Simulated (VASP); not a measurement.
# CdPd (P4mm) in VASP: single point with r2SCAN

Aim: the single point of CdPd with r2SCAN.

Everything below comes from runs of VASP 6.6.1. Logs are shortened: lines on timing, memory, paths and dates and some standing lists are left out, and cuts for length are marked.

### Step 1. The cell of the first run

It takes space group P4mm (No. 99, tetragonal). The conventional cell has a = 3.028 Å, b = 3.028 Å, c = 3.631 Å, α = 90.00°, β = 90.00°, γ = 90.00°. Within 3.7 Å of Cd (site symmetry 4mm) lie 8 Pd at 2.74 to 2.87 Å and 6 Cd at 3.03 to 3.63 Å. Within 3.7 Å of Pd (site symmetry 4mm) lie 8 Cd at 2.74 to 2.87 Å and 6 Pd at 3.03 to 3.63 Å.

### Step 2. Single point, r2SCAN

POSCAR

```
CdPd
1.0
    3.0276000000      0.0000000000      0.0000000000
    0.0000000000      3.0276000000      0.0000000000
    0.0000000000      0.0000000000      3.6310000000
Cd Pd
1 1
Direct
    0.0000000000      0.0000000000      0.0000000000
    0.5000000000      0.5000000000      0.5275406224
```

INCAR.step1

```
ALGO     = Normal         # electronic algorithm
EDIFF    = 1E-5           # SCF threshold, eV
ENCUT    = 600            # plane-wave cutoff, eV
GGA      = PE             # functional
GGA_COMPAT= F            
ISMEAR   = 0              # smearing method
LASPH    = T              # aspherical terms in the spheres
LCHARG   = F              # write CHGCAR
LREAL    = F              # projectors in reciprocal space
LWAVE    = T              # write WAVECAR
NBANDS   = 26             # bands
NELM     = 120            # most SCF steps
PREC     = Accurate       # precision mode
SIGMA    = 0.15           # smearing width, eV
```

INCAR.step2

```
ALGO     = Normal         # electronic algorithm
EDIFF    = 1E-6           # SCF threshold, eV
ENCUT    = 600            # plane-wave cutoff, eV
GGA_COMPAT= F            
ISIF     = 2              # what is computed and relaxed
ISMEAR   = 0              # smearing method
ISTART   = 1            
LASPH    = T              # aspherical terms in the spheres
LCHARG   = F              # write CHGCAR
LMIXTAU  = T            
LREAL    = F              # projectors in reciprocal space
LWAVE    = F              # write WAVECAR
METAGGA  = R2SCAN         # meta-GGA
NBANDS   = 26             # bands
NELM     = 120            # most SCF steps
PREC     = Accurate       # precision mode
SIGMA    = 0.15           # smearing width, eV
```

KPOINTS

```
k-points
0
Gamma
  16 16 14
```

Potentials or basis: VASP PAW PBE potentials, release 64 (Cd_sv_GW, Pd_sv_GW).

Run with:

```sh
$ cat potpaw_PBE.64/Cd_sv_GW/POTCAR potpaw_PBE.64/Pd_sv_GW/POTCAR > POTCAR
$ cp INCAR.step1 INCAR
$ mpirun -np 1 vasp_std > vasp.out
$ cp INCAR.step2 INCAR
$ mpirun -np 1 vasp_std > vasp.out
```

OUTCAR:

```text
EDIFF = 1E-6
   ENCUT = 600
   ISIF = 2
   ISMEAR = 0
   ISTART = 1
   LASPH = T
   LREAL = F
   METAGGA = R2SCAN
   NELM = 120
   PREC = Accurate

 ion  position               nearest neighbor table
   1  0.000  0.000  0.000-
   2  0.500  0.500  0.528-

  LATTYP: Found a simple tetragonal cell.
 ALAT       =     3.0276000000
 C/A-ratio  =     1.1992997754

  Lattice vectors:

 A1 = (   3.0276000000,   0.0000000000,   0.0000000000)
 A2 = (   0.0000000000,   3.0276000000,   0.0000000000)
 A3 = (   0.0000000000,   0.0000000000,   3.6310000000)

Analysis of symmetry for initial positions (statically):
=====================================================================
 Subroutine PRICEL returns:
 Original cell was already a primitive cell.

 Routine SETGRP: Setting up the symmetry group for a
 simple tetragonal supercell.

 Subroutine GETGRP returns: Found  8 space group operations
 (whereof  8 operations were pure point group operations)
 out of a pool of 16 trial point group operations.

The static configuration has the point symmetry C_4v.

Analysis of symmetry for dynamics (positions and initial velocities):
=====================================================================
 Subroutine PRICEL returns:
 Original cell was already a primitive cell.

 Routine SETGRP: Setting up the symmetry group for a
 simple tetragonal supercell.

 Subroutine GETGRP returns: Found  8 space group operations
 (whereof  8 operations were pure point group operations)
 out of a pool of 16 trial point group operations.

The dynamic configuration has the point symmetry C_4v.

 Subroutine INISYM returns: Found  8 space group operations
 (whereof  8 operations are pure point group operations),
 and found     1 'primitive' translations

----------------------------------------------------------------------------------------

                                     Primitive cell

  volume of cell :      33.2831

  direct lattice vectors                    reciprocal lattice vectors
     3.027600000  0.000000000  0.000000000     0.330294623  0.000000000  0.000000000
     0.000000000  3.027600000  0.000000000     0.000000000  0.330294623  0.000000000
     0.000000000  0.000000000  3.631000000     0.000000000  0.000000000  0.275406224

  length of vectors
     3.027600000  3.027600000  3.631000000     0.330294623  0.330294623  0.275406224

[... 74 lines left out ...]
   ISPIN  =      1    spin polarized calculation?
   LNONCOLLINEAR =      F non collinear calculations
   LSORBIT =      F    spin-orbit coupling
   LASPH  =      T    aspherical Exc in radial PAW
   ENCUT  =  600.0 eV  44.10 Ry    6.64 a.u.   6.05  6.05  7.25*2*pi/ulx,y,z
   NELM   =    120;   NELMIN=  2; NELMDL=  0     # of ELM steps
   EDIFF  = 0.1E-05   stopping-criterion for ELM
   LREAL  =      F    real-space projection
   EDIFFG = 0.1E-04   stopping-criterion for IOM
   NSW    =      0    number of steps for IOM
   IBRION =     -1    ionic relax: 0-MD 1-quasi-New 2-CG
   NFREE  =      0    steps in history (QN), initial steepest desc. (CG)
   ISIF   =      2    stress and relaxation
   ISYM   =      2    0-nonsym 1-usesym 2-fastsym
   POTIM  = 0.5000    time-step for ionic-motion
   TEBEG  =    0.0;   TEEND  =   0.0 temperature during run
   PSTRESS=    0.0 pullay stress
   NELECT =      38.0000    total number of electrons
   NUPDOWN=      -1.0000    fix difference up-down
   EMIN   =  10.00;   EMAX   =-10.00  energy-range for DOS
   EFERMI =   0.00;   METHOD = LEGACY
   ISMEAR =     0;   SIGMA  =   0.15  broadening in eV -4-tet -1-fermi 0-gaus
   EFERMI_NEDOS =   21; number of points for ismear=-14 and -15
   IALGO  =     38    algorithm
   IMIX   =      4    mixing-type and parameters
     AMIX     =   0.40;   BMIX     =  1.00
     AMIX_MAG =   1.60;   BMIX_MAG =  1.00
  volume/ion in A,a.u.               =      16.64       112.30
  Fermi-wavevector in a.u.,A,eV,Ry     =   1.711046  3.233408 39.833470  2.927677
  Thomas-Fermi vector in A             =   2.789232
   LORBIT       =      0    0 simple, 1 ext, 2 COOP (PROOUT), +10 PAW based schemes
   METAGGA = R2SCAN    functional components
   LHFCALC =     F    Hartree Fock is set to
   AEXX    =    0.0000 exact exchange contribution
   IVDW    =     0    specifies the selected vdW correction
   LEPSILON=     F    determine dielectric tensor
   LRPA    =     F    only Hartree local field effects (RPA)
 non-spin polarized calculation
 Gauss-broadening in eV      SIGMA  =   0.15
  energy-cutoff  :      600.00
  volume of cell :       33.28
 maximum number of plane-waves:      1136
   NGX = 13   NGY = 13   NGZ = 15

 number of electron      37.9999980 magnetization

 Free energy of the ion-electron system (eV)
  ---------------------------------------------------
  ext. energy  EPLUGINS =         0.00000000
  ---------------------------------------------------
  free energy    TOTEN  =       -42.49608554 eV

  energy without entropy =      -42.49013803  energy(sigma->0) =      -42.49311179

 E-fermi :   8.1203     XC(G=0): -13.6438

 val. band max:        8.1196174539   @ k =   0.2500   0.0000   0.3571
 cond. band min:       8.1406347785   @ k =   0.3750   0.1875   0.5000
 fundamental gap:      0.0210173246
 Fermi energy:         8.1203040719

 k-point     1 :       0.0000    0.0000    0.0000
  band No.  band energies     occupation
      1     -97.5426      2.00000
      2     -78.6153      2.00000
      3     -57.6819      2.00000
      4     -57.6819      2.00000
      5     -57.6572      2.00000
      6     -43.5684      2.00000
[... 685 lines left out ...]
     25      20.0782      0.00000
     26      21.2284      0.00000

 [... further k-points ...]

------------------------ aborting loop because EDIFF is reached ----------------------------------------

  FORCE on cell =-STRESS in cart. coord.  units (eV):
  Direction    XX          YY          ZZ          XY          YZ          ZX
  --------------------------------------------------------------------------------------
  -------------------------------------------------------------------------------------
  Total        0.3990481      0.3990481      0.4076802      0.0000000      0.0000000      0.0000000
  in kB       19.2093447     19.2093447     19.6248795      0.0000000      0.0000000      0.0000000
  external PRESSURE =      19.3478563 kB  Pullay stress =       0.0000000 kB

 VOLUME and BASIS-vectors are now :
 -----------------------------------------------------------------------------
  energy-cutoff  :      600.00
  volume of cell :       33.28
      direct lattice vectors                 reciprocal lattice vectors
     3.027600000  0.000000000  0.000000000     0.330294623  0.000000000  0.000000000
     0.000000000  3.027600000  0.000000000     0.000000000  0.330294623  0.000000000
     0.000000000  0.000000000  3.631000000     0.000000000  0.000000000  0.275406224

 POSITION                                       TOTAL-FORCE (eV/Angst)
 -----------------------------------------------------------------------------------
      0.00000      0.00000      0.00000         0.000000      0.000000      0.678794
      1.51380      1.51380      1.91550         0.000000      0.000000     -0.678794
 -----------------------------------------------------------------------------------
    total drift:                                0.000000      0.000000      0.001424

  FREE ENERGIE OF THE ION-ELECTRON SYSTEM (eV)
  ---------------------------------------------------
  free  energy   TOTEN  =       -42.4960855436 eV

  energy  without entropy=      -42.4901380337  energy(sigma->0) =      -42.49311179
```

OSZICAR.step1:

```text
N       E                     dE             d eps       ncg     rms          rms(c)
DAV:   1     0.982265082185E+03    0.98227E+03   -0.23819E+04 18952   0.245E+03
DAV:   2     0.960048834809E+02   -0.88626E+03   -0.84769E+03 18724   0.931E+02
DAV:   3    -0.202172485225E+01   -0.98027E+02   -0.95555E+02 28190   0.369E+02
DAV:   4    -0.623548760197E+01   -0.42138E+01   -0.41893E+01 26846   0.958E+01
DAV:   5    -0.647582054664E+01   -0.24033E+00   -0.24029E+00 29922   0.210E+01    0.482E+01
DAV:   6    -0.560937772661E+01    0.86644E+00   -0.86631E+00 26898   0.397E+01    0.156E+01
DAV:   7    -0.542308120883E+01    0.18630E+00   -0.27775E+00 26776   0.327E+01    0.151E+01
DAV:   8    -0.532392679321E+01    0.99154E-01   -0.33897E-01 26254   0.950E+00    0.124E+00
DAV:   9    -0.532415598869E+01   -0.22920E-03   -0.25607E-02 31462   0.241E+00    0.345E-01
DAV:  10    -0.532412265974E+01    0.33329E-04   -0.72533E-04 29360   0.343E-01    0.257E-01
DAV:  11    -0.532409032566E+01    0.32334E-04   -0.12174E-04 28094   0.223E-01    0.818E-02
DAV:  12    -0.532408395319E+01    0.63725E-05   -0.32018E-05 14108   0.110E-01
   1 F= -.53240840E+01 E0= -.53210556E+01  d E =-.605664E-02
```

It took 7.9 min on 1 thread of AMD EPYC 9R45 (Zen 5), shared host; peak memory 0.56 GiB.

What came out:

```yaml
Free_energy: -42.4961 eV
Pressure: 1.9 GPa
Largest_force: 0.679 eV/Å
Band_gap_on_the_k_mesh: zero (bands 19 and 20 overlap by 6.07 eV)
```

Forces in eV/Å, atoms in the order of the input:
```
Cd   0.000  0.000  0.679
Pd   0.000  0.000 -0.679
```

Levels at points of the mesh, in eV from the Fermi level:
| k point | band 15 | band 16 | band 17 | band 18 | band 19 | band 20 | band 21 | band 22 | band 23 | band 24 |
| --- | --- | --- | --- | --- | --- | --- | --- | --- | --- | --- |
| (0.00, 0.00, 0.00) | -3.80 | -3.45 | -1.97 | -1.97 | -1.70 | 3.35 | 8.55 | 8.55 | 9.59 | 15.06 |
| (0.50, 0.00, 0.00) | -3.74 | -3.73 | -3.44 | -2.72 | -2.17 | 0.16 | 10.17 | 10.49 | 11.39 | 12.38 |
| (0.50, 0.50, 0.00) | -2.48 | -2.45 | -2.45 | -1.03 | 0.03 | 0.03 | 5.02 | 5.65 | 11.12 | 11.80 |
| (0.00, 0.00, 0.50) | -5.35 | -4.06 | -2.64 | -2.64 | -1.87 | -1.80 | 13.37 | 13.37 | 14.04 | 14.39 |
| (0.50, 0.00, 0.50) | -3.44 | -2.22 | -1.99 | -1.72 | -1.28 | -0.73 | 3.37 | 3.90 | 14.18 | 14.59 |
| (0.50, 0.50, 0.50) | -4.34 | -4.34 | -1.85 | -1.02 | 4.20 | 5.51 | 5.51 | 6.19 | 6.19 | 6.28 |

Caveat: the cell differs from its parent crystal (all Pd atoms moved -0.100 Å, as atom 2 towards its neighbour atom 2 (Pd) at 3.631 Å); the PAW data sets were made with another functional, which shifts forces and pressure a little.

The gap in the log of VASP goes by the Fermi energy; the results here count the filled bands.